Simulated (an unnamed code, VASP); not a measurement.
# PbF2 (Fluorocronite) in two plane-wave programs

Aim: how closely do two programs agree when they are given the same cell, functional and k mesh? The cell is taken from a series of runs on this material, whose earlier steps may have relaxed, scaled, displaced or heated it; both programs get it as it stands.

Method: plane waves, with VASP 6.6.1 beside it; PBE, in the unnamed code.

## Step 1: The structure

The structure is cubic, space group Fm-3m (No. 225). Conventional cell: a = 6.000 Å, b = 6.000 Å, c = 6.000 Å, α = 90.00°, β = 90.00°, γ = 90.00°. Nearest to Pb lie 8 F at 2.60 Å. Nearest to F lie 4 Pb at 2.60 Å. Farther neighbours and most contacts between anions are not listed.

## Step 2: VASP: relaxation of cell and atoms, PBE

The relaxed volume is the usual yardstick between codes: in a stiff, nearly cubic crystal its relative difference is about their pressure difference at one cell divided by the bulk modulus.

Lines of VASP's logs that name or quote its potential files are left out.

The input, INCAR:

```
SYSTEM = PbF2
PREC = Accurate
ENCUT = 600
EDIFF = 1E-6
ISMEAR = 0
SIGMA = 0.01
LREAL = .FALSE.
LASPH = .TRUE.
NELM = 100
ALGO = Normal
ISIF = 3
LWAVE = .FALSE.
LCHARG = .FALSE.
GGA = PE
IBRION = 2
NSW = 80
EDIFFG = -0.001
```

The input, POSCAR:

```
PbF2
1.0
    0.0000000000      2.9999991708      2.9999991708
    2.9999991708      0.0000000000      2.9999991708
    2.9999991708      2.9999991708      0.0000000000
Pb F
1 2
Direct
    0.0000000000      0.0000000000      0.0000000000
    0.2500000000      0.2500000000      0.2500000000
    0.7500000000      0.7500000000      0.7500000000
```

The input, KPOINTS:

```
regular mesh
0
G
  6 6 6
  0 0 0
```

The projector-augmented-wave data sets are Pb_d and F (PBE family, release 64).

Run with:

```sh
> mpirun -np 1 vasp_std > vasp.out
```

Numbers of over 12 decimals in the logs are rounded to 6 here.

The log of the run:

```text
[banner, memory and clock lines left out]
POSCAR found type information on POSCAR PbF
 POSCAR found :  2 types and       3 ions
 LDA part: xc-table for (Slater+PW92), standard interpolation
 POSCAR, INCAR and KPOINTS ok, starting setup
 FFT: planning ... GRIDC
 FFT: planning ... GRID_SOFT
 FFT: planning ... GRID
 WAVECAR not read
 entering main loop
N       E                     dE             d eps       ncg     rms          rms(c)
DAV:   1     0.318621478185E+03    0.31862E+03   -0.16290E+04   586   0.194E+03
DAV:   2     0.141223512401E+02   -0.30450E+03   -0.29374E+03   646   0.481E+02
DAV:   3    -0.154248759525E+02   -0.29547E+02   -0.29321E+02   674   0.161E+02
DAV:   4    -0.163352055606E+02   -0.91033E+00   -0.90888E+00   630   0.293E+01
DAV:   5    -0.163631176283E+02   -0.27912E-01   -0.27911E-01   676   0.502E+00    0.806E+00
DAV:   6    -0.143710475623E+02    0.19921E+01   -0.10680E+01   736   0.271E+01    0.279E+00
DAV:   7    -0.143611499302E+02    0.98976E-02   -0.48167E-01   582   0.476E+00    0.158E+00
DAV:   8    -0.143552732078E+02    0.58767E-02   -0.10739E-01   576   0.398E+00    0.493E-01
DAV:   9    -0.143529456863E+02    0.23275E-02   -0.21327E-02   662   0.110E+00    0.105E-01
DAV:  10    -0.143541344169E+02   -0.11887E-02   -0.18548E-03   576   0.502E-01    0.327E-02
DAV:  11    -0.143541090863E+02    0.25331E-04   -0.14054E-04   614   0.133E-01    0.150E-02
DAV:  12    -0.143541197797E+02   -0.10693E-04   -0.77721E-05   662   0.952E-02    0.126E-02
DAV:  13    -0.143541173784E+02    0.24013E-05   -0.29015E-05   676   0.576E-02    0.338E-03
DAV:  14    -0.143541172950E+02    0.83366E-07   -0.15636E-06   456   0.948E-03
   1 F= -.14354117E+02 E0= -.14354117E+02  d E =-.143541E+02
       N       E                     dE             d eps       ncg     rms          rms(c)
DAV:   1    -0.143582972023E+02   -0.41798E-02   -0.10584E-01   730   0.474E+00    0.460E-01
DAV:   2    -0.143546053057E+02    0.36919E-02   -0.17932E-02   608   0.137E+00    0.965E-02
DAV:   3    -0.143542800853E+02    0.32522E-03   -0.98400E-04   734   0.496E-01    0.431E-02
DAV:   4    -0.143542328222E+02    0.47263E-04   -0.29182E-04   670   0.258E-01    0.146E-02
DAV:   5    -0.143542385997E+02   -0.57775E-05   -0.41512E-05   614   0.817E-02    0.940E-03
DAV:   6    -0.143542364182E+02    0.21814E-05   -0.11391E-05   704   0.446E-02    0.169E-03
DAV:   7    -0.143542363797E+02    0.38524E-07   -0.59458E-07   302   0.782E-03
   2 F= -.14354236E+02 E0= -.14354236E+02  d E =-.119085E-03
       N       E                     dE             d eps       ncg     rms          rms(c)
DAV:   1    -0.143542609179E+02   -0.24500E-04   -0.62429E-04   728   0.364E-01    0.352E-02
DAV:   2    -0.143542394787E+02    0.21439E-04   -0.10474E-04   606   0.105E-01    0.742E-03
DAV:   3    -0.143542376461E+02    0.18326E-05   -0.57624E-06   576   0.385E-02    0.328E-03
DAV:   4    -0.143542371385E+02    0.50761E-06   -0.15617E-06   330   0.201E-02
   3 F= -.14354237E+02 E0= -.14354237E+02  d E =-.119843E-03
[... lines that VASP prints between these steps are left out, but for these:]
 reached required accuracy - stopping structural energy minimisation
```

Hardware: 1 MPI rank of an x86-64 processor (model not recorded), shared host.

Parts of OUTCAR (step 2):

```text
 ion  position               nearest neighbor table
   1  0.000  0.000  0.000-   2 2.60   3 2.60   3 2.60   3 2.60   3 2.60   2 2.60   2 2.60   2 2.60

   2  0.250  0.250  0.250-   1 2.60   1 2.60   1 2.60   1 2.60
   3  0.750  0.750  0.750-   1 2.60   1 2.60   1 2.60   1 2.60

----------------------------------------------------------------------------------------

  volume of cell :      54.0000

  direct lattice vectors                    reciprocal lattice vectors
     0.000000000  2.999999171  2.999999171    -0.166666713  0.166666713  0.166666713
     2.999999171  0.000000000  2.999999171     0.166666713 -0.166666713  0.166666713
     2.999999171  2.999999171  0.000000000     0.166666713  0.166666713 -0.166666713

 Following reciprocal coordinates:
            Coordinates               Weight
  0.000000  0.000000  0.000000      1.000000
  0.166667  0.000000  0.000000      8.000000
  0.333333  0.000000  0.000000      8.000000
  0.500000  0.000000  0.000000      4.000000
  0.166667  0.166667  0.000000      6.000000
  0.333333  0.166667  0.000000     24.000000
  0.500000  0.166667  0.000000     24.000000
 -0.333333  0.166667  0.000000     24.000000
 -0.166667  0.166667  0.000000     12.000000
  0.333333  0.333333  0.000000      6.000000
  0.500000  0.333333  0.000000     24.000000
 -0.333333  0.333333  0.000000     12.000000
  0.500000  0.500000  0.000000      3.000000
  0.500000  0.333333  0.166667     24.000000
 -0.333333  0.333333  0.166667     24.000000
 -0.333333  0.500000  0.166667     12.000000
   k-points           NKPTS =     16   k-points in BZ     NKDIM =     16   number of bands    NBANDS=     18
   number of dos      NEDOS =    301   number of ions     NIONS =      3
   total plane-waves  NPLWV =  46656
   dimension x,y,z NGX =    36 NGY =   36 NGZ =   36
   dimension x,y,z NGXF=    72 NGYF=   72 NGZF=   72
   ions per type =               1   2
[...]
17       8.5197      0.00000
     18      13.3870      0.00000

 k-point     6 :       0.3333    0.1667    0.0000
  band No.  band energies     occupation
      1     -19.2000      2.00000
      2     -18.9126      2.00000
      3     -12.8932      2.00000
      4     -12.8898      2.00000
      5     -12.8701      2.00000
      6     -12.8578      2.00000
      7     -12.7982      2.00000
      8      -4.1079      2.00000
      9      -1.3257      2.00000
     10      -1.2745      2.00000
     11      -0.4368      2.00000
     12      -0.3313      2.00000
     13      -0.1289      2.00000
     14       0.9124      2.00000
     15       6.6656      0.00000
     16       8.6673      0.00000
     17       8.8504      0.00000
     18      13.0261      0.00000

 k-point     7 :       0.5000    0.1667    0.0000
  band No.  band energies     occupation
      1     -19.0937      2.00000
      2     -19.0080      2.00000
      3     -12.8952      2.00000
      4     -12.8923      2.00000
      5     -12.8483      2.00000
      6     -12.8402      2.00000
      7     -12.7504      2.00000
      8      -4.4067      2.00000
      9      -1.4691      2.00000
     10      -1.2585      2.00000
     11      -0.7343      2.00000
     12      -0.2262      2.00000
     13      -0.2136      2.00000
     14       1.4249      2.00000
     15       6.7086      0.00000
     16       8.5106      0.00000
     17       9.1050      0.00000
     18      12.7731      0.00000

 k-point     8 :      -0.3333    0.1667    0.0000
  band No.  band energies     occupation
      1     -19.1259      2.00000
      2     -18.9788      2.00000
      3     -12.8928      2.00000
      4     -12.8922      2.00000
      5     -12.8629      2.00000
      6     -12.8341      2.00000
      7     -12.7653      2.00000
      8      -4.3262      2.00000
      9      -1.4048      2.00000
     10      -1.0182      2.00000
     11      -0.9767      2.00000
     12      -0.3861      2.00000
     13      -0.0840      2.00000
     14       1.3333      2.00000
     15       6.8153      0.00000
     16       8.4204      0.00000
     17       9.0323      0.00000
     18      13.2713      0.00000

------------------------ aborting loop because EDIFF is reached ----------------------------------------

  FORCE on cell =-STRESS in cart. coord.  units (eV):
  Direction    XX          YY          ZZ          XY          YZ          ZX
  --------------------------------------------------------------------------------------
  augment   157.71742   157.71742   157.71742    -0.00005    -0.00005    -0.00005
  -------------------------------------------------------------------------------------
  Total        0.0014588      0.0014588      0.0014588      0.0000000      0.0000000     -0.0000000
  in kB        0.0434221      0.0434221      0.0434221      0.0000000      0.0000000     -0.0000000
  external PRESSURE =       0.0434221 kB  Pullay stress =       0.0000000 kB

 VOLUME and BASIS-vectors are now :
 -----------------------------------------------------------------------------
  energy-cutoff  :      600.00
  volume of cell :       53.83
      direct lattice vectors                 reciprocal lattice vectors
     0.000000000  2.996786844  2.996786844    -0.166845367  0.166845367  0.166845367
     2.996786844  0.000000000  2.996786844     0.166845367 -0.166845367  0.166845367
     2.996786844  2.996786844  0.000000000     0.166845367  0.166845367 -0.166845367

 POSITION                                       TOTAL-FORCE (eV/Angst)
 -----------------------------------------------------------------------------------
      0.00000      0.00000      0.00000        -0.000000      0.000000      0.000000
      1.49839      1.49839      1.49839        -0.000000     -0.000000     -0.000000
      4.49518      4.49518      4.49518         0.000000      0.000000     -0.000000
 -----------------------------------------------------------------------------------
    total drift:                                0.000000      0.000000      0.000000

  FREE ENERGIE OF THE ION-ELECTRON SYSTEM (eV)
  ---------------------------------------------------
  free  energy   TOTEN  =       -14.3542371385 eV

  energy  without entropy=      -14.3542371385  energy(sigma->0) =      -14.35423714

 reached required accuracy - stopping structural energy minimisation

[... 8 further parts left out ...]
```

CONTCAR:

```
PbF2
   1.00000000000000
     0.0000000000000000    2.9967868435179028    2.9967868435179028
     2.9967868435179028    0.0000000000000000    2.9967868435179028
     2.9967868435179028    2.9967868435179028    0.0000000000000000
  Pb              F
     1     2
Direct
     0.0000000000000000    0.0000000000000000    0.0000000000000000
     0.2500000000000000    0.2500000000000000    0.2500000000000000
     0.7500000000000000    0.7500000000000000    0.7500000000000000
```

## Step 3: unnamed code: relaxation of cell and atoms, PBE

The unnamed code runs on its default PAW (the set named soft_2) files.

The same cell, functional and mesh now go to the unnamed code, which takes its cutoff from its data sets.

The input, input.yaml:

```yaml
crystal:
  lattice:
    - [0.0, 2.9999991708, 2.9999991708]
    - [2.9999991708, 0.0, 2.9999991708]
    - [2.9999991708, 2.9999991708, 0.0]
  atoms:
    - { symbol: Pb, position: [0.0, 0.0, 0.0] }
    - { symbol: F, position: [0.25, 0.25, 0.25] }
    - { symbol: F, position: [0.75, 0.75, 0.75] }
kpoints:
  mp_grid: { grid: [6, 6, 6] }
hamiltonian:
  xc: pbe
scf:
  occupations: { method: fixed }
output:
  forces: true
  stress: true
  eigenvalues: true
relax:
  adjacent_minimum: "off"
  f_tol: 0.001
  max_steps: 60
  cell: { stress_tol: 0.01 }
```

Run with:

```sh
> dft run input.yaml --threads 4 --pin off --max-ram 7168MiB --backend cpu --events-out ev --progress --plain --runs-dir out
```

The log of the run:

```text
Engine: dft, aarch64-unknown-linux-gnu
Pseudopotentials: kind: paw
Pseudopotential: Pb, paw, valence charge 14, recommended cutoff 420 eV (normal), Pb.paw
Pseudopotential: F, paw, valence charge 7, recommended cutoff 420 eV (normal), F.paw
Functional definition: PBE
  parameter kappa = 0.804
  parameter beta = 0.066725
  exchange = pbe_x(kappa = kappa, mu = beta*pi^2/3)
  correlation = pbe_c(beta = beta)
Crystal: 3 atoms, lattice volume = 54.000 Å³
Basis set: ecut = 420 eV, 1067 PW (Γ), exchange–correlation on 60×60×60 points (8 copies of the dense FFT grid, shifted against one another)
Bands: 18, of which v1, the nominal top of the filled ones, is band 14 counted from 1 (13 counted from 0)
Symmetry: 48 space group operations
Space group: Fm-3m (ITA 225), of the structure as read, at distance tolerance 3.8e-5 Å
k-points: 16 of 216
Non-local potential: Pb, projectors of the file, l = 0: 2, l = 1: 2, l = 2: 2, l = 3: 2
Non-local potential: F, projectors of the file, l = 0: 2, l = 1: 2, l = 2: 1
PAW form: soft (Blöchl's): semilocal exchange-correlation on the pseudo side does not see the compensation charge
PAW one-centre angular grid: Pb, 590 points (default); XC on 64 Gauss nodes
PAW one-centre angular grid: F, 110 points (default); XC on 64 Gauss nodes
Initial density: superposition of atomic densities (neutral atoms: chi_scale 0, normalization atom), corrected by the library's trained network
Initial wavefunctions: pseudopotential atomic-orbital guess
Functional: x = pbe(κ = 0.804, μ = 0.219515), c = pbe(β = 0.066725)
SCF iter   1: F=—  HF=-13524.712669 eV  |F-HF|=—  |Δ(HF+E_count)|=         —  Δρ=5.02e-4  dr2=6.40e-5  ethr=1.77e-3  ⟨swp⟩=4.8  Hψ=1230  notcnv=0  defer=26
preconditioner: auto → none  [insulator: Δε(μ)=4.428 eV  Ē_g=16.969 eV  n_scr=14 (ndim 8)  ℏωp=26.7 eV  f_vac=0.138  ε∞_Penn≈3.5]
SCF iter   2: F=—  HF=-13524.711653 eV  |F-HF|=—  |Δ(HF+E_count)|=   1.02e-3  Δρ=4.86e-4  dr2=5.98e-5  ethr=2.29e-7  ⟨swp⟩=3.2  Hψ=801  notcnv=0  defer=25
SCF iter   3: F=—  HF=-13524.711673 eV  |F-HF|=—  |Δ(HF+E_count)|=   2.03e-5  Δρ=1.89e-4  dr2=4.17e-6  ethr=2.13e-7  ⟨swp⟩=2.2  Hψ=406  notcnv=0  defer=26
SCF iter   4: F=—  HF=-13524.711717 eV  |F-HF|=—  |Δ(HF+E_count)|=   4.36e-5  Δρ=8.57e-5  dr2=2.65e-6  ethr=1.49e-8  ⟨swp⟩=2.0  Hψ=521  notcnv=0  defer=27
SCF iter   5: F=—  HF=-13524.711716 eV  |F-HF|=—  |Δ(HF+E_count)|=   7.99e-7  Δρ=3.27e-5  dr2=3.28e-7  ethr=9.48e-9  ⟨swp⟩=2.1  Hψ=486  notcnv=0  defer=27
SCF iter   6: F=-13524.711716 eV  HF=-13524.711716 eV  |F-HF|=4.62e-10  |Δ(HF+E_count)|=   1.19e-7  Δρ=3.97e-6  dr2=3.50e-9  ethr=3.57e-10  ⟨swp⟩=8.8  Hψ=1423  notcnv=0
SCF 1 converged in 6 iterations: F = -13524.711716 eV  dr2 = 3.50e-9
  greatest PAW one-centre occupation: 0.984 electrons in one spin orbital (limit 2), on the Pb atom at site 0 (counted from 0), in its partial waves of l = 2
relax step   1: F+E_penalty+E_count = -13524.71171568 eV  Δ(F+E_penalty+E_count) = +0.000e0 eV  max|allowed force component| = 1.465e-17 eV/Å  Δτ_max = 0.0000 Å  P = +0.026 GPa  Ω = 54.000 Å³  (6 SCF iters, dr2 threshold 1.00e-7 eV, accepted)
[...]
relax step   2: F+E_penalty+E_count = -13524.71160936 eV  Δ(F+E_penalty+E_count) = +1.063e-4 eV  max|allowed force component| = 1.280e-16 eV/Å  Δτ_max = 0.0000 Å  P = -0.024 GPa  Ω = 54.037 Å³  energy of the carried Pulay correction = -1.066e-4 eV  (5 SCF iters, dr2 threshold 1.74e-9 eV, accepted)
[...]
relax step   3: F+E_penalty+E_count = -13524.71166178 eV  Δ(F+E_penalty+E_count) = -5.242e-5 eV  max|allowed force component| = 6.014e-17 eV/Å  Δτ_max = 0.0000 Å  P = -0.000 GPa  Ω = 54.019 Å³  energy of the carried Pulay correction = -5.550e-5 eV  (5 SCF iters, dr2 threshold 1.47e-9 eV, accepted)
[...]
relax step   4: F+E_penalty+E_count = -13524.71184980 eV  Δ(F+E_penalty+E_count) = -1.880e-4 eV  max|allowed force component| = 9.252e-17 eV/Å  Δτ_max = 0.0000 Å  P = +0.003 GPa  Ω = 54.019 Å³  stress off target by 2.97e-3 GPa  SCF on the basis re-selected at this cell (its energy is not comparable with the rows above)  (6 SCF iters)
basis re-selected at this cell: Δ(F+E_penalty+E_count) = -1.880e-4 eV, ΔP = +0.003 GPa vs the last step (what re-selecting the basis moved, of the pressure what is left beyond the Pulay correction that the steps carried, after the strain that the cell walked since its last selection, with what the two solves' SCF thresholds leave and, on support functions, any second-order correction that the steps lacked; it is no m [...]
SCF converged after 6 iterations
Free energy (F): -13524.711850 eV
Harris-Foulkes:  -13524.711850 eV  (|F-HF|=7.28e-12)
Internal energy: -13524.711850 eV  (E = F + TS)
E sigma→0 (E₀):  -13524.711850 eV
Fermi energy:    4.461432 eV
--- Per-component energies (eV) ---
  E_band       = -134.409496
  E_kinetic    = 697.355395
  E_local      = -2294.168915  (includes V_loc(G=0)·N_el)
  E_nonlocal   = 496.869006
  E_hartree    = 880.896929
  E_xc         = -381.414431
  E_vxc        = -337.817254  (∫ρ·V_xc dr)
  E_paw        = -10801.638515  (= ΣΔE_a)
  E_vpaw       = -458.445713  (= ΣTr[D̂ρ^β])
  E_aug_tail   = 0.004120  (compensation charges beyond the density's cutoff)
  E_ewald      = -2122.615440
  E_smearing   = -0.000000  (= −TS)
  E_closure    = 0.000000  (closes the sum)
  Σ components = -13524.711850   (vs F -13524.711850, Δ=0.00e0)
--- Forces (eV/Å), atoms counted from 1 ---
  atom   1  Pb    -0.00000000     0.00000000     0.00000000
  atom   2  F      0.00000000     0.00000000     0.00000000
  atom   3  F     -0.00000000    -0.00000000     0.00000000
  max |Σ_I F_I| component: 2.78e-17 eV/Å
--- Stress (GPa, compression-positive) ---
        0.002970      -0.000000      -0.000000
       -0.000000       0.002970      -0.000000
       -0.000000      -0.000000       0.002970
  P = ⅓ Tr σ = 0.0030 GPa (0.030 kbar)
--- Band table (eV; the first three rows and the last of 16) ---
  k-point 0: bands = [... 10 lower, 2.2253, 2.7114, 2.7114, 2.7114, 11.2064, 11.2064, 11.2064, 15.0185]
  k-point 1: bands = [... 10 lower, 2.1795, 2.6693, 2.6693, 3.2827, 10.4312, 11.4069, 11.4069, 16.3702]
  k-point 2: bands = [... 10 lower, 2.0906, 2.5848, 2.5848, 4.1059, 9.6915, 11.8149, 11.8149, 17.5443]
  k-point 15: bands = [... 10 lower, 2.5312, 3.0631, 3.1563, 4.4376, 9.6949, 11.2886, 11.9530, 14.3274]
--- Relaxed structure (3 steps of the walk, 3 accepted, 1 SCFs on fresh bases) ---
  F+E_penalty+E_count = -13524.71184980 eV   max|allowed force component| = 9.252e-17 eV/Å   (the final SCF, on the basis selected at the relaxed cell)
  cell:  # Å, volume = 54.0195 Å³
    - [0, 3.000360, 3.000360]
    - [3.000360, 0, 3.000360]
    - [3.000360, 3.000360, 0]
  atoms:
    - { symbol: Pb, position: [0, 0, 0] }
    - { symbol: F, position: [0.250000, 0.250000, 0.250000] }
    - { symbol: F, position: [0.75, 0.75, 0.75] }
```

Wall time 1.4 s (4 threads of Arm Neoverse V1, shared host); peak memory 0.32 GiB.

## Step 4: Side by side

Known differences besides the potentials themselves: fixed occupations in the unnamed code, narrow Gaussian smearing in VASP; the cutoff is 420 eV in the unnamed code and 600 eV in VASP; the unnamed code adds a Pulay correction to the stress that steers its cell, VASP none. Total energies have different zeros and are not compared.

Compared:

```tsv
quantity	unnamed code	VASP	difference
volume (Å³)	54.02	53.83	+0.36 %
edge a after relaxation, in the typed setting (Å)	4.243	4.238	+0.12 %
```

## Step 5: What came out

- difference in volume (relaxation of cell and atoms, PBE): 0.36 %

What this shows: The difference in volume is 0.36 % (relaxation of cell and atoms, PBE), within the 1.2 % picked in this series as the mark of a large difference, as far as the stopping tolerances let one tell. How closely two codes agree says nothing of how well the functional describes the real material.

[Lines on the potential files, build, host, timing and source positions are cut from VASP's logs without a mark.]

[Logs are printed without paths, hosts, clocks, repeated set-up lines and the standing remarks that a program may print on its own settings, such as how far it seeks lower states.]

[Hosts, paths, dates, database ids (printed as entryN), source tags and the programs' standing remarks are cut or masked in the printed files.]

[VASP runs that did not converge can be left out without a line of their own.]
